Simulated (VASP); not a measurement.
# RbBr (Fm-3m) in VASP: single point with LDA

Aim: the single point of RbBr with LDA.

All numbers are computed with VASP 6.6.1; they aren't measurements. Logs are shortened: lines on timing, memory, paths and dates and some standing lists are left out, and cuts for length are marked.

**1. Starting point**

The structure is cubic, space group Fm-3m (No. 225). The conventional cell has a = 6.617 Å, b = 6.617 Å, c = 6.617 Å, α = 90.00°, β = 90.00°, γ = 90.00°. Rb (site symmetry m-3m) is surrounded by 6 Br at 3.31 Å. Br (site symmetry m-3m) has 6 Rb at 3.31 Å as nearest neighbours.

**2. Single point, LDA**

The input, INCAR:

```
SYSTEM = RbBr
PREC     = Accurate       ! precision mode
ENCUT    = 520            ! plane-wave cutoff, eV
EDIFF    = 1E-7           ! SCF threshold, eV
ISMEAR   = 0              ! smearing method
SIGMA    = 0.01           ! smearing width, eV
LREAL    = .FALSE.        ! projectors in reciprocal space
LASPH    = .TRUE.         ! aspherical terms in the spheres
NELM     = 80             ! most SCF steps
ALGO     = Normal         ! electronic algorithm
ISIF     = 2              ! what is computed and relaxed
LWAVE    = .FALSE.        ! write WAVECAR
LCHARG   = .FALSE.        ! write CHGCAR
NBANDS   = 15             ! bands
```

The input, KPOINTS:

```
regular mesh
0
G
  6 6 6
  0 0 0
```

The input, POSCAR:

```
RbBr
1.0
    0.0000000000      3.3087321210      3.3087321210
    3.3087321210      0.0000000000      3.3087321210
    3.3087321210      3.3087321210      0.0000000000
Rb Br
1 1
Direct
    0.0000000000      0.0000000000      0.0000000000
    0.5000000000      0.5000000000      0.5000000000
```

Potentials or basis: VASP PAW LDA potentials, release 64 (Rb_sv, Br).

Started as:

```console
> cat potpaw_LDA.64/Rb_sv/POTCAR potpaw_LDA.64/Br/POTCAR > POTCAR
> mpirun -np 1 vasp_std > vasp.out
```

OUTCAR:

```text
SYSTEM = RbBr
   PREC = Accurate
   ENCUT = 520
   EDIFF = 1E-7
   ISMEAR = 0
   LREAL = .FALSE.
   LASPH = .TRUE.
   NELM = 80
   ISIF = 2

 ion  position               nearest neighbor table
   1  0.000  0.000  0.000-   2 3.31   2 3.31   2 3.31   2 3.31   2 3.31   2 3.31
   2  0.500  0.500  0.500-   1 3.31   1 3.31   1 3.31   1 3.31   1 3.31   1 3.31

  LATTYP: Found a face centered cubic cell.
 ALAT       =     6.6174642420

  Lattice vectors:

 A1 = (   0.0000000000,   3.3087321210,   3.3087321210)
 A2 = (   3.3087321210,   0.0000000000,   3.3087321210)
 A3 = (   3.3087321210,   3.3087321210,   0.0000000000)

Analysis of symmetry for initial positions (statically):
=====================================================================
 Subroutine PRICEL returns:
 Original cell was already a primitive cell.

 Routine SETGRP: Setting up the symmetry group for a
 face centered cubic supercell.

 Subroutine GETGRP returns: Found 48 space group operations
 (whereof 48 operations were pure point group operations)
 out of a pool of 48 trial point group operations.

The static configuration has the point symmetry O_h .

Analysis of symmetry for dynamics (positions and initial velocities):
=====================================================================
 Subroutine PRICEL returns:
 Original cell was already a primitive cell.

 Routine SETGRP: Setting up the symmetry group for a
 face centered cubic supercell.

 Subroutine GETGRP returns: Found 48 space group operations
 (whereof 48 operations were pure point group operations)
 out of a pool of 48 trial point group operations.

The dynamic configuration has the point symmetry O_h .

 Subroutine INISYM returns: Found 48 space group operations
 (whereof 48 operations are pure point group operations),
 and found     1 'primitive' translations

----------------------------------------------------------------------------------------

                                     Primitive cell

  volume of cell :      72.4461

  direct lattice vectors                    reciprocal lattice vectors
     0.000000000  3.308732121  3.308732121    -0.151115286  0.151115286  0.151115286
     3.308732121  0.000000000  3.308732121     0.151115286 -0.151115286  0.151115286
     3.308732121  3.308732121  0.000000000     0.151115286  0.151115286 -0.151115286

  length of vectors
     4.679253840  4.679253840  4.679253840     0.261739353  0.261739353  0.261739353

  position of ions in fractional coordinates (direct lattice)
     0.000000000  0.000000000  0.000000000
     0.500000000  0.500000000  0.500000000

  ion indices of the primitive-cell ions
   primitive index   ion index
                 1           1
                 2           2

----------------------------------------------------------------------------------------

 KPOINTS: regular mesh

Automatic generation of k-mesh.
 Grid dimensions read from file:
 generate k-points for:    6    6    6

 Generating k-lattice:

  Cartesian coordinates                     Fractional coordinates (reciprocal lattice)
    -0.025185881  0.025185881  0.025185881     0.166666667  0.000000000  0.000000000
     0.025185881 -0.025185881  0.025185881     0.000000000  0.166666667  0.000000000
     0.025185881  0.025185881 -0.025185881     0.000000000  0.000000000  0.166666667

  Length of vectors
     0.043623225  0.043623225  0.043623225

  Shift w.r.t. Gamma in fractional coordinates (k-lattice)
     0.000000000  0.000000000  0.000000000

 Subroutine IBZKPT returns following result:
 ===========================================

 Found     16 irreducible k-points:

 Following reciprocal coordinates:
            Coordinates               Weight
  0.000000  0.000000  0.000000      1.000000
  0.166667  0.000000  0.000000      8.000000
  0.333333  0.000000  0.000000      8.000000
  0.500000  0.000000  0.000000      4.000000
  0.166667  0.166667  0.000000      6.000000
  0.333333  0.166667  0.000000     24.000000
[... 8 lines left out ...]
 -0.333333  0.333333  0.166667     24.000000
 -0.333333  0.500000  0.166667     12.000000
   k-points           NKPTS =     16   k-points in BZ     NKDIM =     16   number of bands    NBANDS=     15
   number of dos      NEDOS =    301   number of ions     NIONS =      2
   total plane-waves  NPLWV =  46656
   dimension x,y,z NGX =    36 NGY =   36 NGZ =   36
   dimension x,y,z NGXF=    72 NGYF=   72 NGZF=   72
   ions per type =               1   1
   NGX,Y,Z   is equivalent  to a cutoff of  12.79, 12.79, 12.79 a.u.
   NGXF,Y,Z  is equivalent  to a cutoff of  25.58, 25.58, 25.58 a.u.
 SYSTEM =  RbBr
   PREC   = accura    normal or accurate (medium, high low for compatibility)
   ISTART =      0    job   : 0-new  1-cont  2-samecut
   ICHARG =      2    charge: 1-file 2-atom 10-const
   ISPIN  =      1    spin polarized calculation?
   LNONCOLLINEAR =      F non collinear calculations
   LSORBIT =      F    spin-orbit coupling
   LASPH  =      T    aspherical Exc in radial PAW
   ENCUT  =  520.0 eV  38.22 Ry    6.18 a.u.   8.70  8.70  8.70*2*pi/ulx,y,z
   NELM   =     80;   NELMIN=  2; NELMDL= -5     # of ELM steps
   EDIFF  = 0.1E-06   stopping-criterion for ELM
   LREAL  =      F    real-space projection
   EDIFFG = 0.1E-05   stopping-criterion for IOM
   NSW    =      0    number of steps for IOM
   IBRION =     -1    ionic relax: 0-MD 1-quasi-New 2-CG
   NFREE  =      0    steps in history (QN), initial steepest desc. (CG)
   ISIF   =      2    stress and relaxation
   ISYM   =      2    0-nonsym 1-usesym 2-fastsym
   POTIM  = 0.5000    time-step for ionic-motion
   TEBEG  =    0.0;   TEEND  =   0.0 temperature during run
   PSTRESS=    0.0 pullay stress
   NELECT =      16.0000    total number of electrons
   NUPDOWN=      -1.0000    fix difference up-down
   EMIN   =  10.00;   EMAX   =-10.00  energy-range for DOS
   EFERMI =   0.00;   METHOD = LEGACY
   ISMEAR =     0;   SIGMA  =   0.01  broadening in eV -4-tet -1-fermi 0-gaus
   EFERMI_NEDOS =   21; number of points for ismear=-14 and -15
   IALGO  =     38    algorithm
   IMIX   =      4    mixing-type and parameters
     AMIX     =   0.40;   BMIX     =  1.00
     AMIX_MAG =   1.60;   BMIX_MAG =  1.00
  volume/ion in A,a.u.               =      36.22       244.45
  Fermi-wavevector in a.u.,A,eV,Ry     =   0.989562  1.870002 13.323286  0.979234
  Thomas-Fermi vector in A             =   2.121170
   LORBIT       =      0    0 simple, 1 ext, 2 COOP (PROOUT), +10 PAW based schemes
   GGA     = CA    functional components
   LHFCALC =     F    Hartree Fock is set to
   AEXX    =    0.0000 exact exchange contribution
   IVDW    =     0    specifies the selected vdW correction
   LEPSILON=     F    determine dielectric tensor
   LRPA    =     F    only Hartree local field effects (RPA)
 non-spin polarized calculation
 Gauss-broadening in eV      SIGMA  =   0.01
  energy-cutoff  :      520.00
  volume of cell :       72.45
 maximum number of plane-waves:      1964
   NGX = 17   NGY = 17   NGZ = 17

 number of electron      15.9999998 magnetization

 Free energy of the ion-electron system (eV)
  ---------------------------------------------------
  ext. energy  EPLUGINS =         0.00000000
  ---------------------------------------------------
  free energy    TOTEN  =        -6.71588021 eV

  energy without entropy =       -6.71588021  energy(sigma->0) =       -6.71588021

 E-fermi :  -1.3760     XC(G=0):  -8.1611

 val. band max:       -1.5089662551   @ k =   0.0000   0.0000   0.0000
 cond. band min:       2.7204062449   @ k =   0.0000   0.0000   0.0000
 fundamental gap:      4.2293725000
 Fermi energy:        -1.3760099319

 k-point     1 :       0.0000    0.0000    0.0000
  band No.  band energies     occupation
      1     -25.5871      2.00000
      2     -13.8376      2.00000
      3      -9.7406      2.00000
      4      -9.7406      2.00000
      5      -9.7406      2.00000
      6      -1.5090      2.00000
      7      -1.5090      2.00000
      8      -1.5090      2.00000
      9       2.7204      0.00000
     10       5.5190      0.00000
     11       5.5190      0.00000
     12       5.5190      0.00000
     13       6.5506      0.00000
     14       6.5506      0.00000
     15       9.2606      0.00000

 k-point     2 :       0.1667    0.0000    0.0000
  band No.  band energies     occupation
      1     -25.5826      2.00000
      2     -13.8568      2.00000
      3      -9.7430      2.00000
      4      -9.7430      2.00000
      5      -9.7202      2.00000
      6      -1.9099      2.00000
      7      -1.6415      2.00000
      8      -1.6415      2.00000
      9       3.4620      0.00000
     10       5.3802      0.00000
     11       5.8875      0.00000
     12       5.8875      0.00000
     13       7.0398      0.00000
     14       7.0398      0.00000
     15      10.3929      0.00000

 k-point     3 :       0.3333    0.0000    0.0000
  band No.  band energies     occupation
      1     -25.5737      2.00000
      2     -13.8948      2.00000
      3      -9.7477      2.00000
      4      -9.7477      2.00000
      5      -9.6798      2.00000
      6      -2.5198      2.00000
      7      -1.8844      2.00000
      8      -1.8844      2.00000
      9       4.7351      0.00000
     10       5.7025      0.00000
     11       6.9171      0.00000
     12       6.9171      0.00000
     13       8.2411      0.00000
     14       8.2411      0.00000
     15      10.4540      0.00000

 k-point     4 :       0.5000    0.0000    0.0000
  band No.  band energies     occupation
      1     -25.5692      2.00000
      2     -13.9135      2.00000
      3      -9.7499      2.00000
      4      -9.7499      2.00000
      5      -9.6596      2.00000
      6      -2.7715      2.00000
      7      -1.9966      2.00000
      8      -1.9966      2.00000
      9       5.2185      0.00000
     10       6.2526      0.00000
     11       8.0566      0.00000
     12       8.0566      0.00000
     13       8.7511      0.00000
     14       8.7511      0.00000
     15       9.8738      0.00000
[... 163 lines left out ...]
 k-point    14 :       0.5000    0.3333    0.1667
  band No.  band energies     occupation
      1     -25.5682      2.00000
      2     -13.8469      2.00000
      3      -9.8695      2.00000
      4      -9.8300      2.00000
      5      -9.7273      2.00000
      6      -2.3644      2.00000
      7      -1.9226      2.00000
      8      -1.7688      2.00000
      9       4.7274      0.00000
     10       5.4275      0.00000
     11       7.3327      0.00000
     12       7.9834      0.00000
     13       8.2685      0.00000
     14       8.6267      0.00000
     15       9.8258      0.00000

 k-point    15 :      -0.3333    0.3333    0.1667
  band No.  band energies     occupation
      1     -25.5653      2.00000
      2     -13.8377      2.00000
      3      -9.9009      2.00000
      4      -9.8865      2.00000
      5      -9.7075      2.00000
      6      -2.3189      2.00000
      7      -1.9211      2.00000
      8      -1.9164      2.00000
      9       5.3476      0.00000
     10       5.5721      0.00000
     11       7.2208      0.00000
     12       7.4582      0.00000
     13       8.8581      0.00000
     14       9.7030      0.00000
     15       9.8917      0.00000

 k-point    16 :      -0.3333    0.5000    0.1667
  band No.  band energies     occupation
      1     -25.5641      2.00000
      2     -13.8007      2.00000
      3      -9.9941      2.00000
      4      -9.9031      2.00000
      5      -9.7450      2.00000
      6      -2.0403      2.00000
      7      -1.9685      2.00000
      8      -1.8016      2.00000
      9       4.4628      0.00000
     10       6.4081      0.00000
     11       6.5058      0.00000
     12       7.6280      0.00000
     13       8.6893      0.00000
     14       9.6213      0.00000
     15      10.1497      0.00000

------------------------ aborting loop because EDIFF is reached ----------------------------------------

  FORCE on cell =-STRESS in cart. coord.  units (eV):
  Direction    XX          YY          ZZ          XY          YZ          ZX
  --------------------------------------------------------------------------------------
  -------------------------------------------------------------------------------------
  Total        0.2323742      0.2323742      0.2323742      0.0000000      0.0000000     -0.0000000
  in kB        5.1390597      5.1390597      5.1390597      0.0000000      0.0000000     -0.0000000
  external PRESSURE =       5.1390597 kB  Pullay stress =       0.0000000 kB

 VOLUME and BASIS-vectors are now :
 -----------------------------------------------------------------------------
  energy-cutoff  :      520.00
  volume of cell :       72.45
      direct lattice vectors                 reciprocal lattice vectors
     0.000000000  3.308732121  3.308732121    -0.151115286  0.151115286  0.151115286
     3.308732121  0.000000000  3.308732121     0.151115286 -0.151115286  0.151115286
     3.308732121  3.308732121  0.000000000     0.151115286  0.151115286 -0.151115286

 POSITION                                       TOTAL-FORCE (eV/Angst)
 -----------------------------------------------------------------------------------
      0.00000      0.00000      0.00000         0.000000     -0.000000      0.000000
      3.30873      3.30873      3.30873        -0.000000      0.000000     -0.000000
 -----------------------------------------------------------------------------------
    total drift:                                0.000000      0.000000      0.000000

  FREE ENERGIE OF THE ION-ELECTRON SYSTEM (eV)
  ---------------------------------------------------
  free  energy   TOTEN  =        -6.7158802146 eV

  energy  without entropy=       -6.7158802146  energy(sigma->0) =       -6.71588021
```

Run time: 16 s. Hardware: 1 thread of Intel Xeon Platinum 8488C (Sapphire Rapids), shared host; peak memory 0.17 GiB.

What came out:

```yaml
Free_energy: -6.7159 eV
Pressure: 0.5 GPa
Band_gap_on_the_k_mesh: 4.23 eV, direct
```

A hybrid or GW would open this gap; LDA tends to underestimate it.
